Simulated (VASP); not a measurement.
# RbMnF3 (Pm-3m) in VASP: a series of runs

Runs on RbMnF3. Level: PBEsol+U. Tasks: single point.

Program: VASP 6.6.1. These are calculated values, not measurements. Logs are shortened: lines on timing, memory, paths and dates and some standing lists are left out, and cuts for length are marked.

## 1. Starting point

The structure is cubic, space group Pm-3m (No. 221). The conventional cell has a = 4.232 Å, b = 4.232 Å, c = 4.232 Å, α = 90.00°, β = 90.00°, γ = 90.00°. Rb (site symmetry m-3m) has 12 F at 2.99 Å as nearest neighbours. Around Mn (site symmetry m-3m) lie 6 F at 2.12 Å. F (site symmetry 4/mmm) has 2 Mn at 2.12 Å as nearest neighbours.

The cell is a database's computed one.

## 2. Single point, PBEsol+U, collinear spin, typed start

Contents of INCAR:

```
SYSTEM = RbMnF3
ALGO     = Normal         ! electronic algorithm
EDIFF    = 1E-6           ! SCF threshold, eV
ENCUT    = 520            ! plane-wave cutoff, eV
GGA      = PS             ! functional
ISIF     = 2              ! what is computed and relaxed
ISMEAR   = -1             ! smearing method
ISPIN    = 2              ! spin polarisation
LASPH    = .True.         ! aspherical terms in the spheres
LCHARG   = .False.        ! write CHGCAR
LDAU     = .True.         ! DFT+U
LDAUJ    = 0 0 0        
LDAUL    = -1 2 -1        ! shell
LDAUPRINT= 1            
LDAUTYPE = 2            
LDAUU    = 0 4.5 0        ! U, eV
LMAXMIX  = 4              ! l up to which the mixer works
LORBIT   = 11             ! projections on sites
LREAL    = .False.        ! projectors in reciprocal space
LWAVE    = .False.        ! write WAVECAR
MAGMOM   = 0 5.2 0 0 0    ! initial moments
NBANDS   = 34             ! bands
NELM     = 150            ! most SCF steps
PREC     = Accurate       ! precision mode
SIGMA    = 0.1            ! smearing width, eV
```

Contents of KPOINTS:

```
k-points
0
Gamma
  2 2 2
  0 0 0
```

Contents of POSCAR:

```
RbMnF3
1.0
    4.2324720000      0.0000000000      0.0000000000
    0.0000000000      4.2324720000      0.0000000000
    0.0000000000      0.0000000000      4.2324720000
Rb Mn F
1 1 3
Direct
    0.0000000000      0.0000000000      0.0000000000
    0.5000000000      0.5000000000      0.5000000000
    0.5000000000      0.0000000000      0.5000000000
    0.5000000000      0.5000000000      0.0000000000
    0.0000000000      0.5000000000      0.5000000000
```

Potentials or basis: VASP PAW PBE potentials, release 64 (Rb_sv, Mn_pv, F).

On the command line:

```bash
$ cat potpaw_PBE.64/Rb_sv/POTCAR potpaw_PBE.64/Mn_pv/POTCAR potpaw_PBE.64/F/POTCAR > POTCAR
$ mpirun -np 1 vasp_std > vasp.out
```

OUTCAR:

```text
SYSTEM = RbMnF3
   EDIFF = 1E-6
   ENCUT = 520
   GGA = PS
   ISIF = 2
   ISMEAR = -1
   ISPIN = 2
   LASPH = .True.
   LORBIT = 11
   LREAL = .False.
   NELM = 150
   PREC = Accurate

 ion  position               nearest neighbor table
   1  0.000  0.000  0.000-   3 2.99   4 2.99   5 2.99   3 2.99   5 2.99   4 2.99   5 2.99   5 2.99
                             3 2.99   4 2.99   3 2.99   4 2.99   2 3.67   2 3.67   2 3.67   2 3.67
   2  0.500  0.500  0.500-   3 2.12   4 2.12   5 2.12   4 2.12   3 2.12   5 2.12   1 3.67   1 3.67
                             1 3.67   1 3.67   1 3.67   1 3.67   1 3.67   1 3.67
   3  0.500  0.000  0.500-   2 2.12   2 2.12   1 2.99   1 2.99   1 2.99   1 2.99
   4  0.500  0.500  0.000-   2 2.12   2 2.12   1 2.99   1 2.99   1 2.99   1 2.99
   5  0.000  0.500  0.500-   2 2.12   2 2.12   1 2.99   1 2.99   1 2.99   1 2.99

  LATTYP: Found a simple cubic cell.
 ALAT       =     4.2324720000

  Lattice vectors:

 A1 = (   4.2324720000,   0.0000000000,   0.0000000000)
 A2 = (   0.0000000000,   4.2324720000,   0.0000000000)
 A3 = (   0.0000000000,   0.0000000000,   4.2324720000)

Analysis of symmetry for initial positions (statically):
=====================================================================
 Subroutine PRICEL returns:
 Original cell was already a primitive cell.

 Routine SETGRP: Setting up the symmetry group for a
 simple cubic supercell.

 Subroutine GETGRP returns: Found 48 space group operations
 (whereof 48 operations were pure point group operations)
 out of a pool of 48 trial point group operations.

The static configuration has the point symmetry O_h .

Analysis of symmetry for dynamics (positions and initial velocities):
=====================================================================
 Subroutine PRICEL returns:
 Original cell was already a primitive cell.

 Routine SETGRP: Setting up the symmetry group for a
 simple cubic supercell.

 Subroutine GETGRP returns: Found 48 space group operations
 (whereof 48 operations were pure point group operations)
 out of a pool of 48 trial point group operations.

The dynamic configuration has the point symmetry O_h .

Analysis of structural, dynamic, and magnetic symmetry:
=====================================================================
 Subroutine PRICEL returns:
 Original cell was already a primitive cell.

 Routine SETGRP: Setting up the symmetry group for a
 simple cubic supercell.

 Subroutine GETGRP returns: Found 48 space group operations
 (whereof 48 operations were pure point group operations)
 out of a pool of 48 trial point group operations.

[... 159 lines left out ...]

 number of electron      42.9999971 magnetization       4.9999937

 Free energy of the ion-electron system (eV)
  ---------------------------------------------------
  ext. energy  EPLUGINS =         0.00000000
  ---------------------------------------------------
  free energy    TOTEN  =       -28.25681520 eV

  energy without entropy =      -28.25681464  energy(sigma->0) =      -28.25681492

 E-fermi :   3.0293     XC(G=0):  -9.8232

 val. band max:        1.5252201608   @ k =   0.5000   0.5000   0.5000
 cond. band min:       4.3728785349   @ k =   0.0000   0.0000   0.0000
 fundamental gap:      2.8476583741
 Fermi energy:         3.0292822370

 spin component 1

 k-point     1 :       0.0000    0.0000    0.0000
  band No.  band energies     occupation
      1     -47.2038      1.00000
      2     -47.2038      1.00000
      3     -47.2038      1.00000
      4     -23.8119      1.00000
      5     -21.1387      1.00000
      6     -20.8171      1.00000
[... 133 lines left out ...]
     32      13.0247      0.00000
     33      13.0247      0.00000
 Fermi energy:         3.0292822370

 spin component 2

 k-point     1 :       0.0000    0.0000    0.0000
  band No.  band energies     occupation
      1     -42.2090      1.00000
      2     -42.2090      1.00000
      3     -42.2090      1.00000
      4     -23.8093      1.00000
      5     -21.0328      1.00000
      6     -20.6691      1.00000
[... 133 lines left out ...]
     32      13.3252      0.00000
     33      13.3252      0.00000
 [bands above 33 left out]

------------------------ aborting loop because EDIFF is reached ----------------------------------------

  FORCE on cell =-STRESS in cart. coord.  units (eV):
  Direction    XX          YY          ZZ          XY          YZ          ZX
  --------------------------------------------------------------------------------------
  -------------------------------------------------------------------------------------
  Total        0.2075080      0.2075080      0.2075080      0.0000000      0.0000000      0.0000000
  in kB        4.3849345      4.3849345      4.3849345      0.0000000      0.0000000      0.0000000
  external PRESSURE =       4.3849345 kB  Pullay stress =       0.0000000 kB

 VOLUME and BASIS-vectors are now :
 -----------------------------------------------------------------------------
  energy-cutoff  :      520.00
  volume of cell :       75.82
      direct lattice vectors                 reciprocal lattice vectors
     4.232472000  0.000000000  0.000000000     0.236268545  0.000000000  0.000000000
     0.000000000  4.232472000  0.000000000     0.000000000  0.236268545  0.000000000
     0.000000000  0.000000000  4.232472000     0.000000000  0.000000000  0.236268545

 POSITION                                       TOTAL-FORCE (eV/Angst)
 -----------------------------------------------------------------------------------
      0.00000      0.00000      0.00000         0.000000      0.000000      0.000000
      2.11624      2.11624      2.11624         0.000000      0.000000      0.000000
      2.11624      0.00000      2.11624         0.000000      0.000000      0.000000
      2.11624      2.11624      0.00000         0.000000      0.000000      0.000000
      0.00000      2.11624      2.11624         0.000000      0.000000      0.000000
 -----------------------------------------------------------------------------------
    total drift:                                0.000000     -0.000000     -0.000000

  FREE ENERGIE OF THE ION-ELECTRON SYSTEM (eV)
  ---------------------------------------------------
  free  energy   TOTEN  =       -28.2568152006 eV

  energy  without entropy=      -28.2568146429  energy(sigma->0) =      -28.25681492

 total charge

# of ion       s       p       d       tot
------------------------------------------
    1        1.935   5.359   0.023   7.317
    2        0.175   6.159   4.952  11.286
    3        1.730   4.357   0.000   6.086
    4        1.730   4.357   0.000   6.086
    5        1.730   4.357   0.000   6.086
--------------------------------------------------
tot          7.299  24.589   4.975  36.863

 magnetization (x)

# of ion       s       p       d       tot
------------------------------------------
    1       -0.000   0.001  -0.000   0.000
    2        0.031   0.020   4.643   4.693
    3        0.005   0.031   0.000   0.036
    4        0.005   0.031   0.000   0.036
    5        0.005   0.031   0.000   0.036
--------------------------------------------------
tot          0.045   0.115   4.643   4.802
```

OSZICAR:

```text
N       E                     dE             d eps       ncg     rms          rms(c)
DAV:   1     0.404776194220E+03    0.40478E+03   -0.22929E+04   544   0.132E+03
DAV:   2    -0.105154229762E+01   -0.40583E+03   -0.38389E+03   598   0.364E+02
DAV:   3    -0.288396769892E+02   -0.27788E+02   -0.27545E+02   636   0.104E+02
DAV:   4    -0.294188687279E+02   -0.57919E+00   -0.57785E+00   736   0.136E+01
DAV:   5    -0.294244252567E+02   -0.55565E-02   -0.55552E-02   636   0.117E+00    0.154E+01
DAV:   6    -0.278048901224E+02    0.16195E+01   -0.88491E+00   598   0.250E+01    0.128E+01
DAV:   7    -0.281601963873E+02   -0.35531E+00   -0.97079E-01   570   0.681E+00    0.825E+00
DAV:   8    -0.280689963048E+02    0.91200E-01   -0.18330E-01   594   0.369E+00    0.442E+00
DAV:   9    -0.282551354055E+02   -0.18614E+00   -0.46739E-02   584   0.200E+00    0.609E-01
DAV:  10    -0.282561245082E+02   -0.98910E-03   -0.87823E-03   582   0.732E-01    0.139E-01
DAV:  11    -0.282566169779E+02   -0.49247E-03   -0.81737E-04   606   0.171E-01    0.737E-02
DAV:  12    -0.282567834655E+02   -0.16649E-03   -0.10111E-04   598   0.813E-02    0.334E-02
DAV:  13    -0.282568104051E+02   -0.26940E-04   -0.14530E-05   578   0.251E-02    0.120E-02
DAV:  14    -0.282568145595E+02   -0.41544E-05   -0.22795E-06   510   0.105E-02    0.458E-03
DAV:  15    -0.282568152006E+02   -0.64109E-06   -0.10575E-06   428   0.654E-03
   1 F= -.28256815E+02 E0= -.28256815E+02  d E =-.557703E-06  mag=     5.0000
```

stdout:

```text
POSCAR found type information on POSCAR RbMnF
 POSCAR found :  3 types and       5 ions
 scaLAPACK will be used
 -----------------------------------------------------------------------------
|                                                                             |
|                                                                             |
|     You enforced a specific xc type in the INCAR file but a different       |
|     I HOPE YOU KNOW WHAT YOU ARE DOING!                                     |
|                                                                             |
 -----------------------------------------------------------------------------

 LDA part: xc-table for (Slater+PW92), standard interpolation
 POSCAR, INCAR and KPOINTS ok, starting setup
 FFT: planning ... GRIDC
 FFT: planning ... GRID_SOFT
 FFT: planning ... GRID
 WAVECAR not read
 entering main loop
```

It took 11 s on 1 thread of Intel Xeon 6975P-C (Granite Rapids), shared host; peak memory 0.2 GiB.

Results:

```yaml
Free_energy: -28.2568 eV
Pressure: 0.4 GPa
Band_gap_on_the_k_mesh: 2.85 eV, indirect (least direct gap 5.36 eV)
Net_moment: 5.00 μB per cell
Site_moments: Rb +0.00; Mn +4.69; F +0.04 μB
Valence_electrons_inside_the_program's_atomic_spheres: Rb 7.32; Mn 11.29; F 6.09
```

Eigenvalues of the final occupation matrices:
| site | spin | trace | eigenvalues |
| --- | --- | --- | --- |
| site 2 d | 1 | 4.81 | 0.95 0.95 0.95 0.98 0.98 |
| site 2 d | 2 | 0.16 | 0.02 0.02 0.02 0.06 0.06 |

Caveat: the k mesh is coarse (spacing up to 0.74 Å⁻¹), so the values aren't converged; the PAW data sets were made with another functional, which shifts forces and pressure a little; a cell with one magnetic atom can't hold antiferromagnetic order, which such compounds often take.

## 3. Single point, PBEsol+U, collinear spin, typed start

Contents of INCAR:

```
SYSTEM = RbMnF3
PREC = Accurate
ENCUT = 520
EDIFF = 1E-7
ISMEAR = -1
SIGMA = 0.1
LREAL = .FALSE.
LASPH = .TRUE.
NELM = 150
ALGO = Normal
ISIF = 2
LWAVE = .FALSE.
LCHARG = .TRUE.
ISPIN = 2
MAGMOM = 0 5.2 0 0 0
LORBIT = 11
LMAXMIX = 4
LDAU = .TRUE.
LDAUTYPE = 2
LDAUL = -1 2 -1
LDAUU = 0 4.5 0
LDAUJ = 0 0 0
LDAUPRINT = 1
GGA = PS
LELF = .TRUE.
LVHAR = .TRUE.
NBANDS = 34
```

Contents of KPOINTS:

```
regular mesh
0
G
  3 3 3
  0 0 0
```

POSCAR is that of step 2.

Potentials or basis: VASP PAW PBE potentials, release 64 (Rb_sv, Mn_pv, F).

On the command line:

```bash
$ cat potpaw_PBE.64/Rb_sv/POTCAR potpaw_PBE.64/Mn_pv/POTCAR potpaw_PBE.64/F/POTCAR > POTCAR
$ mpirun -np 1 vasp_std > vasp.out
```

Wall time 13 s (1 thread of Intel Xeon 6975P-C (Granite Rapids), shared host); peak memory 0.2 GiB.

Results (log left out):

- Free energy: -28.2796 eV
- Pressure: 0.3 GPa
- Band gap on the k mesh: 3.41 eV, indirect (least direct gap 5.59 eV)
- Net moment: 5.00 μB per cell
- Site moments: Rb +0.00; Mn +4.69; F +0.04 μB
- Valence electrons inside the program's atomic spheres: Rb 7.32; Mn 11.29; F 6.08

Levels at points of the mesh, in eV from the valence-band top:
Spin up:
| k point | band 21 | band 22 | band 23 | band 24 | band 25 | band 26 | band 27 | band 28 |
| --- | --- | --- | --- | --- | --- | --- | --- | --- |
| (0.00, 0.00, 0.00) | -2.57 | -2.57 | -2.18 | -2.18 | 3.41 | 7.00 | 7.00 | 9.75 |
Spin down:
```csv
k point,band 15,band 16,band 17,band 18,band 19,band 20,band 21,band 22,band 23,band 24
"(0.00, 0.00, 0.00)",-2.99,-2.99,-2.72,-2.72,-2.72,4.09,5.40,5.40,5.40,6.11
```

Eigenvalues of the final occupation matrices:
```
    site  spin  trace               eigenvalues
site 2 d     1   4.81  0.95 0.95 0.95 0.99 0.99
site 2 d     2   0.16  0.02 0.02 0.02 0.06 0.06
```

Caveat: the k mesh is coarse (spacing up to 0.49 Å⁻¹), so the values aren't converged; the PAW data sets were made with another functional, which shifts forces and pressure a little; an odd mesh through Γ misses points on the zone boundary, where band edges often lie; a cell with one magnetic atom can't hold antiferromagnetic order, which such compounds often take.

[end of part 1 of 2]
